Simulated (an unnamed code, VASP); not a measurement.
**Cross-check of Al2O3 (partly crystallised Al2O3) between VASP and the unnamed code**

Wanted: the spread between two codes on one cell, functional and k mesh. Of the first pair: The structure shown is the start of the unnamed-code relaxation below; VASP solves that cell, so the two are compared at the walk's first step.

Main program and level: unnamed code; plane waves, with VASP 6.6.1 beside it; PBE.

## (1) The starting structure

The cell holds 155 atoms: 62 Al and 93 O. Cell: a = 11.340 Å, b = 11.340 Å, c = 11.340 Å, α = 90.0°, β = 90.0°, γ = 90.0°. As first built, before any earlier steps moved the atoms or strained the cell (in the runner's words): 155 atoms (62 Al, 93 O) placed at random at 3.6 g/cm^3, melted at 5000 K for 10 ps at fixed volume with the Morse and Coulomb pair potential with partial charges (Pedone, Malavasi, Menziani, Cormack and Segre, J. Phys. Chem. B 110, 11780 (2006)). Quenched from 5000 K to 300 K at 20 K/ps and fixed volume, held 5 ps, then minimised at fixed cell.

## (2) the unnamed code: relaxation, PBE

The unnamed code runs on its PAW soft_1 files.

The two programs are compared at the cell with which this relaxation starts, whose forces are those of its first step.

input.yaml

```yaml
crystal:
  lattice:
    - [11.3402, 0.0, 0.0]
    - [0.0, 11.3402, 0.0]
    - [0.0, 0.0, 11.3402]
  atoms:
    - { symbol: Al, position: [0.2753, 0.71622, 0.25129] }
    - { symbol: Al, position: [0.59084, 0.65857, 0.3361] }
    - { symbol: Al, position: [0.83381, 0.1439, 0.60397] }
    - { symbol: Al, position: [0.01082, 0.78214, 0.51867] }
    - { symbol: Al, position: [0.54992, 0.50673, 0.56435] }
    - { symbol: Al, position: [0.39747, 0.45847, 0.15159] }
    - { symbol: Al, position: [0.77221, 0.27565, 0.90916] }
    - { symbol: Al, position: [0.1022, 0.07657, 0.11857] }
    - { symbol: Al, position: [0.47082, 0.11201, 0.87087] }
    - { symbol: Al, position: [0.95528, 0.38836, 0.77289] }
    - { symbol: Al, position: [0.98461, 0.66903, 0.79339] }
    - { symbol: Al, position: [0.80855, 0.65011, 0.61917] }
    - { symbol: Al, position: [0.59123, 0.59283, 0.01342] }
    - { symbol: Al, position: [0.33264, 0.524, 0.45879] }
    - { symbol: Al, position: [0.6608, 0.51443, 0.772] }
    - { symbol: Al, position: [0.18224, 0.97316, 0.36015] }
    - { symbol: Al, position: [0.9126, 0.06641, 0.33135] }
    - { symbol: Al, position: [0.81311, 0.40842, 0.59043] }
    - { symbol: Al, position: [0.48827, 0.76997, 0.14424] }
    - { symbol: Al, position: [0.47339, 0.37765, 0.88517] }
    - { symbol: Al, position: [0.65217, 0.0049, 0.74624] }
    - { symbol: Al, position: [0.93054, 0.03861, 0.85306] }
    - { symbol: Al, position: [0.17686, 0.17769, 0.80152] }
    - { symbol: Al, position: [0.56442, 0.76894, 0.60977] }
    - { symbol: Al, position: [0.57049, 0.25376, 0.10864] }
    - { symbol: Al, position: [0.8406, 0.88787, 0.65224] }
    - { symbol: Al, position: [0.09447, 0.0234, 0.62185] }
    - { symbol: Al, position: [0.20294, 0.46906, 0.8623] }
    - { symbol: Al, position: [0.74676, 0.26371, 0.36612] }
    - { symbol: Al, position: [0.2964, 0.69272, 0.00056] }
[... 119 atom lines left out ...]
    - { symbol: O, position: [0.53892, 0.13115, 0.19949] }
    - { symbol: O, position: [0.32764, 0.59573, 0.12805] }
    - { symbol: O, position: [0.12278, 0.38428, 0.24378] }
    - { symbol: O, position: [0.32914, 0.07668, 0.10144] }
    - { symbol: O, position: [0.99409, 0.15009, 0.5831] }
    - { symbol: O, position: [0.67373, 0.62195, 0.87958] }
kpoints:
  mp_grid: { grid: [1, 1, 1] }
hamiltonian:
  xc: pbe
  pseudopotentials: { kind: paw, paw: { folder: soft_1 } }
scf:
  occupations: { method: fixed }
output:
  forces: true
relax:
  f_tol: 0.05
  max_steps: 150
  cell: {}
```

Started as:

```
$ dft run input.yaml --threads 4 --pin off --max-ram 8192MiB --backend cpu --events-out ev --progress --plain --runs-dir out
```

Numbers of over 12 decimals in the logs are rounded to 6 here.

The program printed:

```text
Engine: dft, x86_64-unknown-linux-gnu
Pseudopotentials: kind: paw
Pseudopotential: Al, paw, valence charge 3, recommended cutoff 420 eV (normal), soft_1/Al.paw
Pseudopotential: O, paw, valence charge 6, recommended cutoff 420 eV (normal), soft_1/O.paw
Functional definition: PBE
  parameter kappa = 0.804
  parameter beta = 0.066725
  exchange = pbe_x(kappa = kappa, mu = beta*pi^2/3)
  correlation = pbe_c(beta = beta)
Crystal: 155 atoms, lattice volume = 1458.351 Å³
Basis set: ecut = 420 eV, 28425 PW (Γ), exchange–correlation on 160×160×160 points (8 copies of the dense FFT grid, shifted against one another)
Bands: 527, of which v1, the nominal top of the filled ones, is band 372 counted from 1 (371 counted from 0)
Symmetry: 1 space group operations
Space group: P1 (ITA 1), of the structure as read, at distance tolerance 1.1e-4 Å
k-points: 1
Non-local potential: Al, projectors of the file, l = 0: 2, l = 1: 2, l = 2: 1
Non-local potential: O, projectors of the file, l = 0: 2, l = 1: 2, l = 2: 1
PAW form: soft (Blöchl's): semilocal exchange-correlation on the pseudo side does not see the compensation charge
PAW one-centre angular grid: Al, 110 points (default); XC on 64 Gauss nodes
PAW one-centre angular grid: O, 110 points (default); XC on 64 Gauss nodes
Initial density: superposition of atomic densities (chi_scale 0.1, normalization cell, long waves kept (reshape's long-wave potential 0.05 eV rms))
Initial wavefunctions: pseudopotential atomic-orbital guess
Functional: x = pbe(κ = 0.804, μ = 0.219515), c = pbe(β = 0.066725)
SCF iter   1: F=—  HF=-86378.916547 eV  |F-HF|=—  |Δ(HF+E_count)|=         —  Δρ=1.34e-1  dr2=2.55e2  ethr=3.10e-3  ⟨swp⟩=5.0  Hψ=1574  notcnv=0  defer=148
preconditioner: auto → Resta (q_TF=auto, 2.439 Å⁻¹)  ε∞=3.3  [insulator: Δε(μ)=5.639 eV  Ē_g=17.583 eV  n_scr=364 (ndim 8)  ℏωp=26.5 eV  f_vac=0.000  ε∞_Penn≈3.3]
SCF iter   2: F=—  HF=-86311.284002 eV  |F-HF|=—  |Δ(HF+E_count)|=    6.76e1  Δρ=4.50e-2  dr2=1.52e1  ethr=3.10e-3  ⟨swp⟩=4.0  Hψ=1191  notcnv=0  defer=150
SCF iter   3: F=—  HF=-86309.239032 eV  |F-HF|=—  |Δ(HF+E_count)|=    2.04e0  Δρ=2.27e-2  dr2=4.67e0  ethr=2.04e-3  ⟨swp⟩=2.0  Hψ=382  notcnv=0  defer=113
automatic band count: iteration 3 solves 488 bands in place of 527: the levels show a gap, and the empty bands left out lie too high to hold charge; the band table lists the bands solved (type scf.n_extra_bands for more)
SCF iter   4: F=—  HF=-86309.113642 eV  |F-HF|=—  |Δ(HF+E_count)|=   1.25e-1  Δρ=2.99e-3  dr2=8.80e-2  ethr=6.27e-4  ⟨swp⟩=4.0  Hψ=755  notcnv=0  defer=114
SCF iter   5: F=—  HF=-86309.127365 eV  |F-HF|=—  |Δ(HF+E_count)|=   1.37e-2  Δρ=1.33e-3  dr2=1.78e-2  ethr=1.18e-5  ⟨swp⟩=3.0  Hψ=801  notcnv=0  defer=114
SCF iter   6: F=—  HF=-86309.135211 eV  |F-HF|=—  |Δ(HF+E_count)|=   7.85e-3  Δρ=4.18e-4  dr2=1.92e-3  ethr=2.40e-6  ⟨swp⟩=2.0  Hψ=681  notcnv=0  defer=114
SCF iter   7: F=—  HF=-86309.136962 eV  |F-HF|=—  |Δ(HF+E_count)|=   1.75e-3  Δρ=2.22e-4  dr2=5.43e-4  ethr=2.59e-7  ⟨swp⟩=2.0  Hψ=753  notcnv=0  defer=114
SCF iter   8: F=—  HF=-86309.137003 eV  |F-HF|=—  |Δ(HF+E_count)|=   4.11e-5  Δρ=3.15e-5  dr2=1.48e-5  ethr=7.30e-8  ⟨swp⟩=2.0  Hψ=677  notcnv=0  defer=111
SCF iter   9: F=—  HF=-86309.135272 eV  |F-HF|=—  |Δ(HF+E_count)|=   1.73e-3  Δρ=2.24e-5  dr2=5.28e-6  ethr=1.99e-9  ⟨swp⟩=2.0  Hψ=751  notcnv=0  defer=109
SCF iter  10: F=—  HF=-86309.135272 eV  |F-HF|=—  |Δ(HF+E_count)|=   4.66e-7  Δρ=6.63e-6  dr2=5.16e-7  ethr=7.10e-10  ⟨swp⟩=2.0  Hψ=738  notcnv=0  defer=109
SCF iter  11: F=-86309.135272 eV  HF=-86309.135272 eV  |F-HF|=3.24e-8  |Δ(HF+E_count)|=   2.10e-7  Δρ=1.93e-6  dr2=5.65e-8  ethr=1.34e-11  ⟨swp⟩=4.0  Hψ=1512  notcnv=0
SCF 1 converged in 11 iterations: F = -86309.135272 eV  dr2 = 5.65e-8
  greatest PAW one-centre occupation: 0.865 electrons in one spin orbital (limit 2), on the O atom at site 78 (counted from 0), in its partial waves of l = 0
relax step   1: F+E_penalty+E_count = -86309.13527223 eV  Δ(F+E_penalty+E_count) = +0.000e0 eV  max|allowed force component| = 1.248e0 eV/Å  Δτ_max = 0.0000 Å  P = +5.509 GPa  Ω = 1458.351 Å³  (11 SCF iters, dr2 threshold 1.00e-7 eV, accepted)
Crystal: 155 atoms, lattice volume = 1470.997 Å³
Basis set: ecut = 420 eV, 28691 PW (Γ), exchange–correlation on 160×160×160 points (8 copies of the dense FFT grid, shifted against one another)
Initial density: handed on by an earlier stage of this run
Initial wavefunctions: those handed on with the density
iter 1 solved again at ethr=5.02e-5 eV; its pass at ethr=3.10e-3 eV (dr2=3.73e-1 eV) is discarded
SCF iter   1: F=—  HF=-86311.499020 eV  |F-HF|=—  |Δ(HF+E_count)|=         —  Δρ=5.28e-3  dr2=3.72e-1  ethr=5.02e-5  ⟨swp⟩=2.0  Hψ=1576  notcnv=0  defer=114
[...]
- { symbol: Al, position: [0.716967, 0.902876, 0.454177] }
    - { symbol: Al, position: [0.645081, 0.010532, 0.237771] }
    - { symbol: Al, position: [0.302278, 0.955004, -0.0039708] }
    - { symbol: Al, position: [0.024706, 0.293125, 0.987007] }
    - { symbol: Al, position: [0.634120, 0.261372, 0.724457] }
    - { symbol: Al, position: [0.367829, 0.087821, 0.247077] }
    - { symbol: Al, position: [0.776666, 0.764420, 0.894877] }
    - { symbol: Al, position: [0.211500, 0.820830, 0.770715] }
    - { symbol: Al, position: [0.479724, 0.840501, 0.860702] }
    - { symbol: Al, position: [0.301255, 0.214939, 0.019156] }
    - { symbol: Al, position: [0.351858, 0.347099, 0.692319] }
    - { symbol: Al, position: [0.137305, 0.536950, 0.113261] }
    - { symbol: Al, position: [0.361005, 0.604824, 0.733905] }
    - { symbol: Al, position: [0.041999, 0.797056, 0.984749] }
    - { symbol: O, position: [0.887339, 0.394699, 0.919290] }
    - { symbol: O, position: [0.157393, 0.829977, 0.467082] }
    - { symbol: O, position: [0.837782, 0.759467, 0.744890] }
    - { symbol: O, position: [0.552953, 0.375280, 0.212974] }
    - { symbol: O, position: [0.665483, 0.892913, 0.633556] }
    - { symbol: O, position: [0.799910, 0.048498, 0.483782] }
    - { symbol: O, position: [0.904722, 0.904404, 0.938067] }
    - { symbol: O, position: [0.647418, 0.624013, 0.642394] }
    - { symbol: O, position: [0.302908, 0.098743, 0.890569] }
    - { symbol: O, position: [0.473938, 0.478903, 0.749548] }
    - { symbol: O, position: [0.829552, 0.518872, 0.721645] }
    - { symbol: O, position: [-0.00522358, 0.666886, 0.614796] }
    - { symbol: O, position: [0.467984, 0.740099, 0.748104] }
    - { symbol: O, position: [0.828387, 0.289585, 0.504581] }
    - { symbol: O, position: [0.481618, 0.992013, 0.749366] }
    - { symbol: O, position: [0.908219, 0.660243, 0.928196] }
    - { symbol: O, position: [0.514546, 0.757789, 0.292146] }
    - { symbol: O, position: [0.473860, 0.226897, 0.984657] }
    - { symbol: O, position: [0.235057, 0.702395, 0.671235] }
    - { symbol: O, position: [0.950307, 0.034274, 0.162380] }
    - { symbol: O, position: [0.649190, 0.393040, 0.628316] }
    - { symbol: O, position: [0.545038, 0.595377, 0.159052] }
    - { symbol: O, position: [0.539697, 0.516256, 0.423939] }
    - { symbol: O, position: [0.339159, 0.711900, 0.394697] }
[...]
- { symbol: O, position: [0.657281, 0.138930, 0.625297] }
    - { symbol: O, position: [0.139686, 0.933785, 0.019440] }
    - { symbol: O, position: [0.525401, 0.122037, 0.208423] }
    - { symbol: O, position: [0.302901, 0.556130, 0.103431] }
    - { symbol: O, position: [0.133630, 0.402611, 0.232214] }
    - { symbol: O, position: [0.311114, 0.064446, 0.105767] }
    - { symbol: O, position: [0.998383, 0.164636, 0.581389] }
    - { symbol: O, position: [0.670800, 0.629973, 0.874292] }
```

Elapsed: 3.6 min, on 4 threads of Intel Xeon Platinum 8488C (Sapphire Rapids), shared host; peak memory 2.1 GiB.

The column dr2 measures how far the density is from self-consistency, as an energy; F and HF (Harris–Foulkes) agree once it is small.

## (3) VASP: single point, PBE, start cell, pair 1

The same cell, functional and mesh now go to VASP, with its own data sets.

Lines of VASP's logs that name or quote its potential files are left out.

INCAR

```
SYSTEM = Al2O3
PREC = Accurate
ENCUT = 520
EDIFF = 1E-06
NELM = 120
ISMEAR = 0
SIGMA = 0.01
LREAL = Auto
ALGO = Normal
GGA = PE
NBANDS = 480
LORBIT = 11
LWAVE = .FALSE.
LCHARG = .FALSE.
ISIF = 2
LASPH = .TRUE.
GGA_COMPAT = .FALSE.
EFERMI = MIDGAP
```

POSCAR

```
Al2O3
1.0
   11.3402000000      0.0000000000      0.0000000000
    0.0000000000     11.3402000000      0.0000000000
    0.0000000000      0.0000000000     11.3402000000
Al O
62 93
Direct
    0.2753037865      0.7162219361      0.2512918643
    0.5908361405      0.6585686319      0.3360963651
    0.8338124548      0.1439039876      0.6039664203
    0.0108199150      0.7821378812      0.5186681011
    0.5499197545      0.5067282764      0.5643463078
    0.3974709441      0.4584663410      0.1515934463
    0.7722086030      0.2756476958      0.9091638595
    0.1022027830      0.0765683145      0.1185693374
    0.4708206204      0.1120086066      0.8708664750
    0.9552829756      0.3883617573      0.7728876034
    0.9846122643      0.6690270013      0.7933898873
    0.8085483501      0.6501119910      0.6191689741
    0.5912329589      0.5928290506      0.0134212800
    0.3326396360      0.5240031040      0.4587926139
    0.6607996332      0.5144265533      0.7719969665
    0.1822366449      0.9731574399      0.3601523783
    0.9126029523      0.0664097635      0.3313521807
    0.8131073526      0.4084231319      0.5904305039
    0.4882718118      0.7699687836      0.1442390787
    0.4733867128      0.3776476605      0.8851695737
    0.6521666285      0.0049029118      0.7462390434
    0.9305391439      0.0386060211      0.8530625562
    0.1768575510      0.1776864606      0.8015202554
    0.5644168533      0.7689370558      0.6097687871
    0.5704925839      0.2537609566      0.1086400593
    0.8406024585      0.8878679388      0.6522371739
    0.0944692333      0.0234034673      0.6218497028
    0.2029417471      0.4690569831      0.8623040158
    0.7467593164      0.2637078711      0.3661222906
    0.2963968889      0.6927214688      0.0005643639
[... 119 atom lines left out ...]
    0.5389234758      0.1311528897      0.1994938361
    0.3276397242      0.5957302340      0.1280488880
    0.1227844306      0.3842789369      0.2437787693
    0.3291388159      0.0766829509      0.1014444190
    0.9940918150      0.1500943546      0.5831025908
    0.6737270948      0.6219467029      0.8795788434
```

KPOINTS

```
Automatic mesh
0
Gamma
1 1 1
0 0 0
```

PAW data sets: Al and O (PBE family, release 64).

Started as:

```
$ export OMP_NUM_THREADS=3
$ mpirun -np 1 vasp_gam
```

The program printed:

```text
[banner, memory and clock lines left out]
running    1 mpi-ranks, on    1 nodes
[...]
Offloading initialized ...    1 GPUs detected
[...]
LDA part: xc-table for (Slater+PW92), standard interpolation
 POSCAR, INCAR and KPOINTS ok, starting setup
[...]
entering main loop
       N       E                     dE             d eps       ncg     rms          rms(c)
DAV:   1     0.634895611355E+04    0.63490E+04   -0.44716E+05   976   0.155E+03
DAV:   2    -0.761447508591E+03   -0.71104E+04   -0.68807E+04  1168   0.372E+02
DAV:   3    -0.127655464623E+04   -0.51511E+03   -0.51174E+03  1144   0.104E+02
DAV:   4    -0.128483971864E+04   -0.82851E+01   -0.82549E+01  1152   0.146E+01
[...]
DAV:  16    -0.113889604908E+04    0.76155E-05   -0.35318E-05  1152   0.138E-02    0.926E-03
DAV:  17    -0.113889604887E+04    0.21281E-06   -0.11620E-05  1152   0.827E-03    0.682E-03
DAV:  18    -0.113889604851E+04    0.36341E-06   -0.48898E-06   960   0.420E-03
   1 F= -.11388960E+04 E0= -.11388960E+04  d E =0.000000E+00
```

OUTCAR, selected parts (step 3):

```text
  FREE ENERGIE OF THE ION-ELECTRON SYSTEM (eV)
  ---------------------------------------------------
  free  energy   TOTEN  =     -1138.8960485081 eV

  energy  without entropy=    -1138.8960485081  energy(sigma->0) =    -1138.89604851
```

The run ends at a pressure of 5.49 GPa, with forces up to 1.6 eV/Å.

## (4) Differences

Known differences besides the potentials themselves: fixed occupations in the unnamed code, narrow Gaussian smearing in VASP; the cutoff is 420 eV in the unnamed code and 520 eV in VASP (PREC = Accurate, projectors in real space). Total energies have different zeros and are not compared.

Forces on 10 of the 155 atoms, those with the largest forces and the largest differences (eV/Å; atoms numbered as in POSCAR):

| atom | unnamed code x, y, z | VASP x, y, z |
| --- | --- | --- |
| O79 | -0.549, -1.221, 0.508 | -0.548, -1.227, 0.530 |
| O88 | 0.660, 0.972, 0.733 | 0.662, 0.990, 0.731 |
| O90 | 0.283, -0.658, -1.129 | 0.293, -0.654, -1.140 |
| O95 | -0.716, 1.031, 0.334 | -0.711, 1.035, 0.336 |
| O107 | -0.001, 0.656, 0.145 | 0.007, 0.681, 0.157 |
| O110 | 0.967, -0.060, -0.363 | 0.991, -0.071, -0.358 |
| O124 | -0.131, -0.243, 0.913 | -0.131, -0.257, 0.933 |
| O126 | 1.092, -1.021, 0.076 | 1.088, -1.027, 0.075 |
| O127 | -1.248, 0.909, -0.111 | -1.255, 0.917, -0.120 |
| O152 | -0.979, 0.767, -0.439 | -0.985, 0.777, -0.447 |

The forces differ by 8.0 meV/Å r.m.s., which is 1.8 % of the r.m.s. force of 0.440 eV/Å (both taken over all components).

## (5) the unnamed code: relaxation, PBE

This run makes the geometry at which the two programs are then compared. The cell compared in this pair holds 1463.02 Å³, against 1458.35 Å³ for the pair before.

The structure compared here is the end of the unnamed-code relaxation.

This is the run of step 2 again, met here at its other cell.

## (6) VASP: single point, PBE, relaxed cell, pair 2

The same cell, functional and mesh now go to VASP, with its own data sets.

Edit INCAR of step 3 so:

```diff
@@ -2,3 +2,3 @@
 PREC = Accurate
-ENCUT = 520
+ENCUT = 600
 EDIFF = 1E-06
```

POSCAR

```
Al2O3
1.0
   11.1938480000     -0.3479590000     -0.0085600000
   -0.3479590000     10.9973350000      0.2463090000
   -0.0085600000      0.2463090000     11.9018150000
Al O
62 93
Direct
    0.2709300000      0.7857900000      0.2634000000
    0.6072800000      0.6589200000      0.3619600000
    0.8373300000      0.1518400000      0.6035500000
    0.9955900000      0.8155600000      0.4893400000
    0.5385200000      0.4951100000      0.5842900000
    0.4181200000      0.4618900000      0.1377600000
    0.7624100000      0.2680500000      0.9110000000
    0.1207600000      0.0450900000      0.1295800000
    0.4709200000      0.1121000000      0.8649300000
    0.9552600000      0.3925400000      0.7703100000
    0.9744700000      0.6716800000      0.7810300000
    0.8199800000      0.6519100000      0.6098300000
    0.5991600000      0.5981400000      0.0069500000
    0.3631000000      0.5426400000      0.4495900000
    0.6713600000      0.5212300000      0.7703500000
    0.1576100000      0.9796100000      0.3772300000
    0.8886400000      0.0490600000      0.3292000000
    0.8160100000      0.4098800000      0.5985100000
    0.4940200000      0.7576500000      0.1453600000
    0.4773100000      0.3672000000      0.8833400000
    0.6537900000      0.0070300000      0.7429100000
    0.9329300000      0.0430400000      0.8539300000
    0.1865200000      0.1856700000      0.8116800000
    0.5526700000      0.7577500000      0.6191500000
    0.5637000000      0.2455700000      0.1125300000
    0.8430700000      0.8923500000      0.6497900000
    0.0993700000      0.0449000000      0.6267900000
    0.1897600000      0.4581200000      0.8617900000
    0.7721600000      0.2618300000      0.3630200000
    0.3014900000      0.6830100000      0.9989800000
[... 119 atom lines left out ...]
    0.5254000000      0.1220400000      0.2084200000
    0.3029000000      0.5561300000      0.1034300000
    0.1336300000      0.4026100000      0.2322100000
    0.3111100000      0.0644500000      0.1057700000
    0.9983800000      0.1646400000      0.5813900000
    0.6708000000      0.6299700000      0.8742900000
```

KPOINTS is that of step 3.

The program printed:

```text
[... set-up lines as in an earlier step ...]
 entering main loop
       N       E                     dE             d eps       ncg     rms          rms(c)
DAV:   1     0.681906438159E+04    0.68191E+04   -0.48383E+05   968   0.175E+03
DAV:   2    -0.718507509537E+03   -0.75376E+04   -0.72831E+04  1192   0.389E+02
DAV:   3    -0.127408422832E+04   -0.55558E+03   -0.55183E+03  1144   0.109E+02
DAV:   4    -0.128357210190E+04   -0.94879E+01   -0.94530E+01  1136   0.158E+01
[...]
DAV:  17    -0.114500051662E+04    0.21009E-05   -0.16713E-05  1152   0.108E-02    0.926E-03
DAV:  18    -0.114500051630E+04    0.32117E-06   -0.11122E-05  1072   0.592E-03    0.384E-03
DAV:  19    -0.114500051577E+04    0.52780E-06   -0.14071E-06   624   0.256E-03
   1 F= -.11450005E+04 E0= -.11450005E+04  d E =0.000000E+00
```

Parts of OUTCAR (step 6):

```text
  FREE ENERGIE OF THE ION-ELECTRON SYSTEM (eV)
  ---------------------------------------------------
  free  energy   TOTEN  =     -1145.0005157690 eV

  energy  without entropy=    -1145.0005157690  energy(sigma->0) =    -1145.00051577
```

The run ends at a pressure of -0.32 GPa, with forces up to 0.029 eV/Å.

## (7) Differences

What differs besides the data sets and the points named for the pairs above, as far as they apply: the cutoff is 420 eV in the unnamed code and 600 eV in VASP (PREC = Accurate, projectors in real space). Total energies have different zeros and are not compared.

The two programs side by side:

| quantity | unnamed code | VASP | difference |
| --- | --- | --- | --- |
| pressure (GPa) | 0.01 | -0.32 | +0.34 |
| gap on the k mesh (eV) | 3.999 | 3.982 | +0.017 |

The largest component of a force difference here is 27 meV/Å. A gap on the mesh is an upper bound, since the band edges may lie between its points.

## (8) Results

| Item | Value |
| --- | --- |
| r.m.s. force difference (single point, PBE, start cell, pair 1) | 1.8 % of the r.m.s. force |
| difference in gap on the k mesh (single point, PBE, relaxed cell, pair 2) | 0.017 eV |
| r.m.s. force difference (single point, PBE, relaxed cell, pair 2) | 6.8 meV/Å |

**Reading.** The r.m.s. force difference is 1.8 % of the r.m.s. force (single point, PBE, start cell, pair 1), within the 3 % picked in this series as the mark of a large difference. Such differences can come from data sets, numerical settings and the points named under the comparisons, not from the functional's error against experiment.

[Lines on the potential files, build, host, timing and source positions are cut from VASP's logs without a mark.]

[Logs are printed without paths, hosts, clocks, repeated set-up lines and the standing remarks that a program may print on its own settings, such as how far it seeks lower states.]

[Hosts, paths, dates, database ids (printed as entryN), source tags and the programs' standing remarks are cut or masked in the printed files.]

[VASP runs that did not converge can be left out without a line of their own.]
